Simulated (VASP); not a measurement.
# TiH2 (P1) in VASP: notebook

One crystal, TiH2, is run at these levels: PBE; tasks: single point, molecular dynamics.

Everything below comes from runs of VASP 6.6.1. Logs are shortened: lines on timing, memory, paths and dates and some standing lists are left out, and cuts for length are marked.

## (1) The structure

The typed cell holds 12 atoms: a = 4.609 Å, b = 4.609 Å, c = 4.609 Å, α = 90.00°, β = 90.00°, γ = 90.00°.

## (2) Single point, PBE

File INCAR:

```
  PREC = Accurate
  ENCUT = 520
  EDIFF = 1E-6
  ISMEAR = -1
  SIGMA = 0.24
  LREAL = False
  LASPH = True
  NELM = 100
  ALGO = Normal
  ISIF = 2
  LWAVE = False
  LCHARG = True
  GGA = PE
  LELF = True
  LVHAR = True
  NBANDS = 40
```

File KPOINTS:

```
regular mesh
0
Gamma
  2 2 2
```

File POSCAR:

```
TiH2
1.0
    4.6091310000      0.0000000000      0.0000000000
    0.0000000000      4.6091310000      0.0000000000
    0.0000000000      0.0000000000      4.6091310000
Ti H
4 8
Direct
    0.0867408629     -0.0724865490     -0.0118243547
    0.5698037222      0.5084906461     -0.0376426706
    0.5460465324     -0.0072898774      0.4836703491
    0.1380737497      0.4828892908      0.4607810019
    0.5703244278     -0.1342986346      0.1062239281
    0.7678670882      0.6715365651      0.6717318297
    0.8337797298      0.6703432816      0.1874973829
    0.3437958262      0.1861522270      0.2110810042
    0.7880661235      0.2642146643      0.7802121485
    0.1785803007      0.5075794114     -0.1595311567
    0.1992783455      0.8836372843      0.4786368623
    0.9474237118      0.1707697178      0.2880586384
```

Potentials or basis: VASP PAW PBE potentials, release 64 (Ti_sv, H).

On the command line:

```
$ cat potpaw_PBE.64/Ti_sv/POTCAR potpaw_PBE.64/H/POTCAR > POTCAR
$ mpirun -np 1 vasp_std > vasp.out
```

OUTCAR:

```text
PREC = Accurate
   ENCUT = 520
   EDIFF = 1E-6
   ISMEAR = -1
   LREAL = False
   LASPH = True
   NELM = 100
   ISIF = 2
   GGA = PE

 ion  position               nearest neighbor table
   1  0.087  0.928  0.988-  12 1.89   7 1.90
   2  0.570  0.508  0.962-   9 1.73   7 1.76   5 1.77   6 1.79  10 1.89
   3  0.546  0.993  0.484-  11 1.68   8 1.80   5 1.84
   4  0.138  0.483  0.461-  10 1.76  12 1.86  11 1.87
   5  0.570  0.866  0.106-   2 1.77   3 1.84
   6  0.768  0.672  0.672-   2 1.79
   7  0.834  0.670  0.187-   2 1.76   1 1.90
   8  0.344  0.186  0.211-   3 1.80
   9  0.788  0.264  0.780-   2 1.73
  10  0.179  0.508  0.840-   4 1.76   2 1.89
  11  0.199  0.884  0.479-   3 1.68   4 1.87
  12  0.947  0.171  0.288-   4 1.86   1 1.89

  LATTYP: Found a simple cubic cell.
 ALAT       =     4.6091310000

  Lattice vectors:

 A1 = (   4.6091310000,   0.0000000000,   0.0000000000)
 A2 = (   0.0000000000,   4.6091310000,   0.0000000000)
 A3 = (   0.0000000000,   0.0000000000,   4.6091310000)

Analysis of symmetry for initial positions (statically):
=====================================================================
 Subroutine PRICEL returns:
 Original cell was already a primitive cell.

 Routine SETGRP: Setting up the symmetry group for a
 simple cubic supercell.

 Subroutine GETGRP returns: Found  1 space group operations
 (whereof  1 operations were pure point group operations)
 out of a pool of 48 trial point group operations.

The static configuration has the point symmetry C_1 .

Analysis of symmetry for dynamics (positions and initial velocities):
=====================================================================
 Subroutine PRICEL returns:
 Original cell was already a primitive cell.

 Routine SETGRP: Setting up the symmetry group for a
 simple cubic supercell.

 Subroutine GETGRP returns: Found  1 space group operations
 (whereof  1 operations were pure point group operations)
 out of a pool of 48 trial point group operations.

The dynamic configuration has the point symmetry C_1 .

 Subroutine INISYM returns: Found  1 space group operations
 (whereof  1 operations are pure point group operations),
 and found     1 'primitive' translations

----------------------------------------------------------------------------------------

                                     Primitive cell

  volume of cell :      97.9168

  direct lattice vectors                    reciprocal lattice vectors
     4.609131000  0.000000000  0.000000000     0.216960637  0.000000000  0.000000000
     0.000000000  4.609131000  0.000000000     0.000000000  0.216960637  0.000000000
     0.000000000  0.000000000  4.609131000     0.000000000  0.000000000  0.216960637

  length of vectors
     4.609131000  4.609131000  4.609131000     0.216960637  0.216960637  0.216960637

  position of ions in fractional coordinates (direct lattice)
     0.086740863  0.927513451  0.988175645
     0.569803722  0.508490646  0.962357329
     0.546046532  0.992710123  0.483670349
     0.138073750  0.482889291  0.460781002
     0.570324428  0.865701365  0.106223928
     0.767867088  0.671536565  0.671731830
     0.833779730  0.670343282  0.187497383
     0.343795826  0.186152227  0.211081004
     0.788066124  0.264214664  0.780212148
     0.178580301  0.507579411  0.840468843
     0.199278345  0.883637284  0.478636862
     0.947423712  0.170769718  0.288058638

  ion indices of the primitive-cell ions
   primitive index   ion index
                 1           1
                 2           2
                 3           3
                 4           4
                 5           5
                 6           6
                 7           7
                 8           8
                 9           9
                10          10
                11          11
                12          12

----------------------------------------------------------------------------------------

 KPOINTS: regular mesh

Automatic generation of k-mesh.
 Grid dimensions read from file:
 generate k-points for:    2    2    2

 Generating k-lattice:

  Cartesian coordinates                     Fractional coordinates (reciprocal lattice)
     0.108480319  0.000000000  0.000000000     0.500000000  0.000000000  0.000000000
     0.000000000  0.108480319  0.000000000     0.000000000  0.500000000  0.000000000
     0.000000000  0.000000000  0.108480319     0.000000000  0.000000000  0.500000000

  Length of vectors
     0.108480319  0.108480319  0.108480319

  Shift w.r.t. Gamma in fractional coordinates (k-lattice)
     0.000000000  0.000000000  0.000000000

 Subroutine IBZKPT returns following result:
 ===========================================

 Found      8 irreducible k-points:

 Following reciprocal coordinates:
            Coordinates               Weight
  0.000000  0.000000  0.000000      1.000000
  0.500000  0.000000  0.000000      1.000000
  0.000000  0.500000  0.000000      1.000000
  0.000000  0.000000  0.500000      1.000000
  0.500000  0.500000  0.000000      1.000000
  0.000000  0.500000  0.500000      1.000000
  0.500000  0.000000  0.500000      1.000000
  0.500000  0.500000  0.500000      1.000000
   k-points           NKPTS =      8   k-points in BZ     NKDIM =      8   number of bands    NBANDS=     40
   number of dos      NEDOS =    301   number of ions     NIONS =     12
   total plane-waves  NPLWV =  46656
   dimension x,y,z NGX =    36 NGY =   36 NGZ =   36
   dimension x,y,z NGXF=    72 NGYF=   72 NGZF=   72
   ions per type =               4   8
   NGX,Y,Z   is equivalent  to a cutoff of  12.98, 12.98, 12.98 a.u.
   NGXF,Y,Z  is equivalent  to a cutoff of  25.97, 25.97, 25.97 a.u.
 SYSTEM =  unknown system
   PREC   = accura    normal or accurate (medium, high low for compatibility)
   ISTART =      0    job   : 0-new  1-cont  2-samecut
   ICHARG =      2    charge: 1-file 2-atom 10-const
   ISPIN  =      1    spin polarized calculation?
   LNONCOLLINEAR =      F non collinear calculations
   LSORBIT =      F    spin-orbit coupling
   LASPH  =      T    aspherical Exc in radial PAW
   ENCUT  =  520.0 eV  38.22 Ry    6.18 a.u.   8.57  8.57  8.57*2*pi/ulx,y,z
   NELM   =    100;   NELMIN=  2; NELMDL= -5     # of ELM steps
   EDIFF  = 0.1E-05   stopping-criterion for ELM
   LREAL  =      F    real-space projection
   EDIFFG = 0.1E-04   stopping-criterion for IOM
   NSW    =      0    number of steps for IOM
   IBRION =     -1    ionic relax: 0-MD 1-quasi-New 2-CG
   NFREE  =      0    steps in history (QN), initial steepest desc. (CG)
   ISIF   =      2    stress and relaxation
   ISYM   =      2    0-nonsym 1-usesym 2-fastsym
   POTIM  = 0.5000    time-step for ionic-motion
   TEBEG  =    0.0;   TEEND  =   0.0 temperature during run
   PSTRESS=    0.0 pullay stress
   NELECT =      56.0000    total number of electrons
   NUPDOWN=      -1.0000    fix difference up-down
   EMIN   =  10.00;   EMAX   =-10.00  energy-range for DOS
   EFERMI =   0.00;   METHOD = LEGACY
   ISMEAR =    -1;   SIGMA  =   0.24  broadening in eV -4-tet -1-fermi 0-gaus
   EFERMI_NEDOS =   21; number of points for ismear=-14 and -15
   IALGO  =     38    algorithm
   IMIX   =      4    mixing-type and parameters
     AMIX     =   0.40;   BMIX     =  1.00
     AMIX_MAG =   1.60;   BMIX_MAG =  1.00
  volume/ion in A,a.u.               =       8.16        55.06
  Fermi-wavevector in a.u.,A,eV,Ry     =   1.358893  2.567935 25.124369  1.846589
  Thomas-Fermi vector in A             =   2.485687
   LORBIT       =      0    0 simple, 1 ext, 2 COOP (PROOUT), +10 PAW based schemes
   GGA     = PE    functional components
   LHFCALC =     F    Hartree Fock is set to
   AEXX    =    0.0000 exact exchange contribution
   IVDW    =     0    specifies the selected vdW correction
   LEPSILON=     F    determine dielectric tensor
   LRPA    =     F    only Hartree local field effects (RPA)
 non-spin polarized calculation
  energy-cutoff  :      520.00
  volume of cell :       97.92
 maximum number of plane-waves:      2666
 NGX is ok and might be reduce to    36
   NGX = 17   NGY = 17   NGZ = 17

 number of electron      56.0000003 magnetization

 Free energy of the ion-electron system (eV)
  ---------------------------------------------------
  ext. energy  EPLUGINS =         0.00000000
  ---------------------------------------------------
  free energy    TOTEN  =       -60.50195488 eV

  energy without entropy =      -59.27905462  energy(sigma->0) =      -59.89050475

 E-fermi :   6.4366     XC(G=0): -10.9511

 val. band max:        6.4242554888   @ k =   0.0000   0.0000   0.5000
 cond. band min:       6.4477453953   @ k =   0.5000   0.5000   0.5000
 fundamental gap:      0.0234899066
 Fermi energy:         6.4366466401

 k-point     1 :       0.0000    0.0000    0.0000
  band No.  band energies     occupation
      1     -50.9678      2.00000
      2     -50.6894      2.00000
      3     -50.6042      2.00000
      4     -50.4356      2.00000
      5     -27.2911      2.00000
      6     -27.2608      2.00000
[... 32 lines left out ...]
     39       8.7528      0.00013
     40       8.8857      0.00007

 k-point     2 :       0.5000    0.0000    0.0000
  band No.  band energies     occupation
      1     -50.9669      2.00000
      2     -50.6879      2.00000
      3     -50.6058      2.00000
      4     -50.4364      2.00000
      5     -27.2811      2.00000
      6     -27.2524      2.00000
[... 247 lines left out ...]
     39       8.9281      0.00006
     40       9.0331      0.00004

 k-point     8 :       0.5000    0.5000    0.5000
  band No.  band energies     occupation
      1     -50.9661      2.00000
      2     -50.6853      2.00000
      3     -50.6078      2.00000
      4     -50.4373      2.00000
      5     -27.3117      2.00000
      6     -27.2787      2.00000
[... 32 lines left out ...]
     39       8.6740      0.00018
     40       8.7717      0.00012

------------------------ aborting loop because EDIFF is reached ----------------------------------------

  FORCE on cell =-STRESS in cart. coord.  units (eV):
  Direction    XX          YY          ZZ          XY          YZ          ZX
  --------------------------------------------------------------------------------------
  -------------------------------------------------------------------------------------
  Total       -1.0835260     -2.6784348     -2.7979228     -0.7406766     -0.7355368      0.0627626
  in kB      -17.7293488    -43.8262699    -45.7814095    -12.1194263    -12.0353258      1.0269615
  external PRESSURE =     -35.7790094 kB  Pullay stress =       0.0000000 kB

 VOLUME and BASIS-vectors are now :
 -----------------------------------------------------------------------------
  energy-cutoff  :      520.00
  volume of cell :       97.92
      direct lattice vectors                 reciprocal lattice vectors
     4.609131000  0.000000000  0.000000000     0.216960637  0.000000000  0.000000000
     0.000000000  4.609131000  0.000000000     0.000000000  0.216960637  0.000000000
     0.000000000  0.000000000  4.609131000     0.000000000  0.000000000  0.216960637

 POSITION                                       TOTAL-FORCE (eV/Angst)
 -----------------------------------------------------------------------------------
      0.39980      4.27503      4.55463         0.414677      0.205334     -0.227638
      2.62630      2.34370      4.43563        -1.279599     -0.824057      0.295749
      2.51680      4.57553      2.22930         2.667398     -0.192995      0.383839
      0.63640      2.22570      2.12380        -1.281045     -0.142801      0.074657
      2.62870      3.99013      0.48960        -0.757647      0.632697     -0.632290
      3.53920      3.09520      3.09610         0.591736      0.729062     -0.215904
      3.84300      3.08970      0.86420         1.188451      0.129775      0.800464
      1.58460      0.85800      0.97290        -0.098175      1.101919     -0.284981
      3.63230      1.21780      3.59610         0.805138     -1.548221     -1.071475
      0.82310      2.33950      3.87383         0.295384      0.415239      0.995134
      0.91850      4.07280      2.20610        -1.381596     -0.468122      0.126156
      4.36680      0.78710      1.32770        -1.164721     -0.037830     -0.243710
 -----------------------------------------------------------------------------------
    total drift:                               -0.000265      0.000595     -0.000291

  FREE ENERGIE OF THE ION-ELECTRON SYSTEM (eV)
  ---------------------------------------------------
  free  energy   TOTEN  =       -60.5019548820 eV

  energy  without entropy=      -59.2790546190  energy(sigma->0) =      -59.89050475
```

It took 37 s on 1 thread of Intel Xeon Platinum 8488C (Sapphire Rapids), shared host; peak memory 0.2 GiB.

Results:

| Property | Result |
| --- | --- |
| Free energy | -60.5020 eV |
| Pressure | -3.6 GPa |
| Largest force | 2.702 eV/Å |
| Band gap on the k mesh | none (metal or under the smearing width) |

Forces on the atoms (eV/Å):
```
Ti   0.415  0.205 -0.228
Ti  -1.280 -0.824  0.296
Ti   2.667 -0.193  0.384
Ti  -1.281 -0.143  0.075
H   -0.758  0.633 -0.632
H    0.592  0.729 -0.216
H    1.188  0.130  0.800
H   -0.098  1.102 -0.285
H    0.805 -1.548 -1.071
H    0.295  0.415  0.995
H   -1.382 -0.468  0.126
H   -1.165 -0.038 -0.244
```

Stress tensor (GPa, compression positive):
```
-1.77 -1.21  0.10
-1.21 -4.38 -1.20
 0.10 -1.20 -4.58
```

Caveat: the k mesh is coarse (spacing up to 0.68 Å⁻¹), so the values aren't converged; forces of over 1 eV/Å show positions far from the minimum, so gaps and moduli don't describe the material at rest.

[end of part 1 of 2]
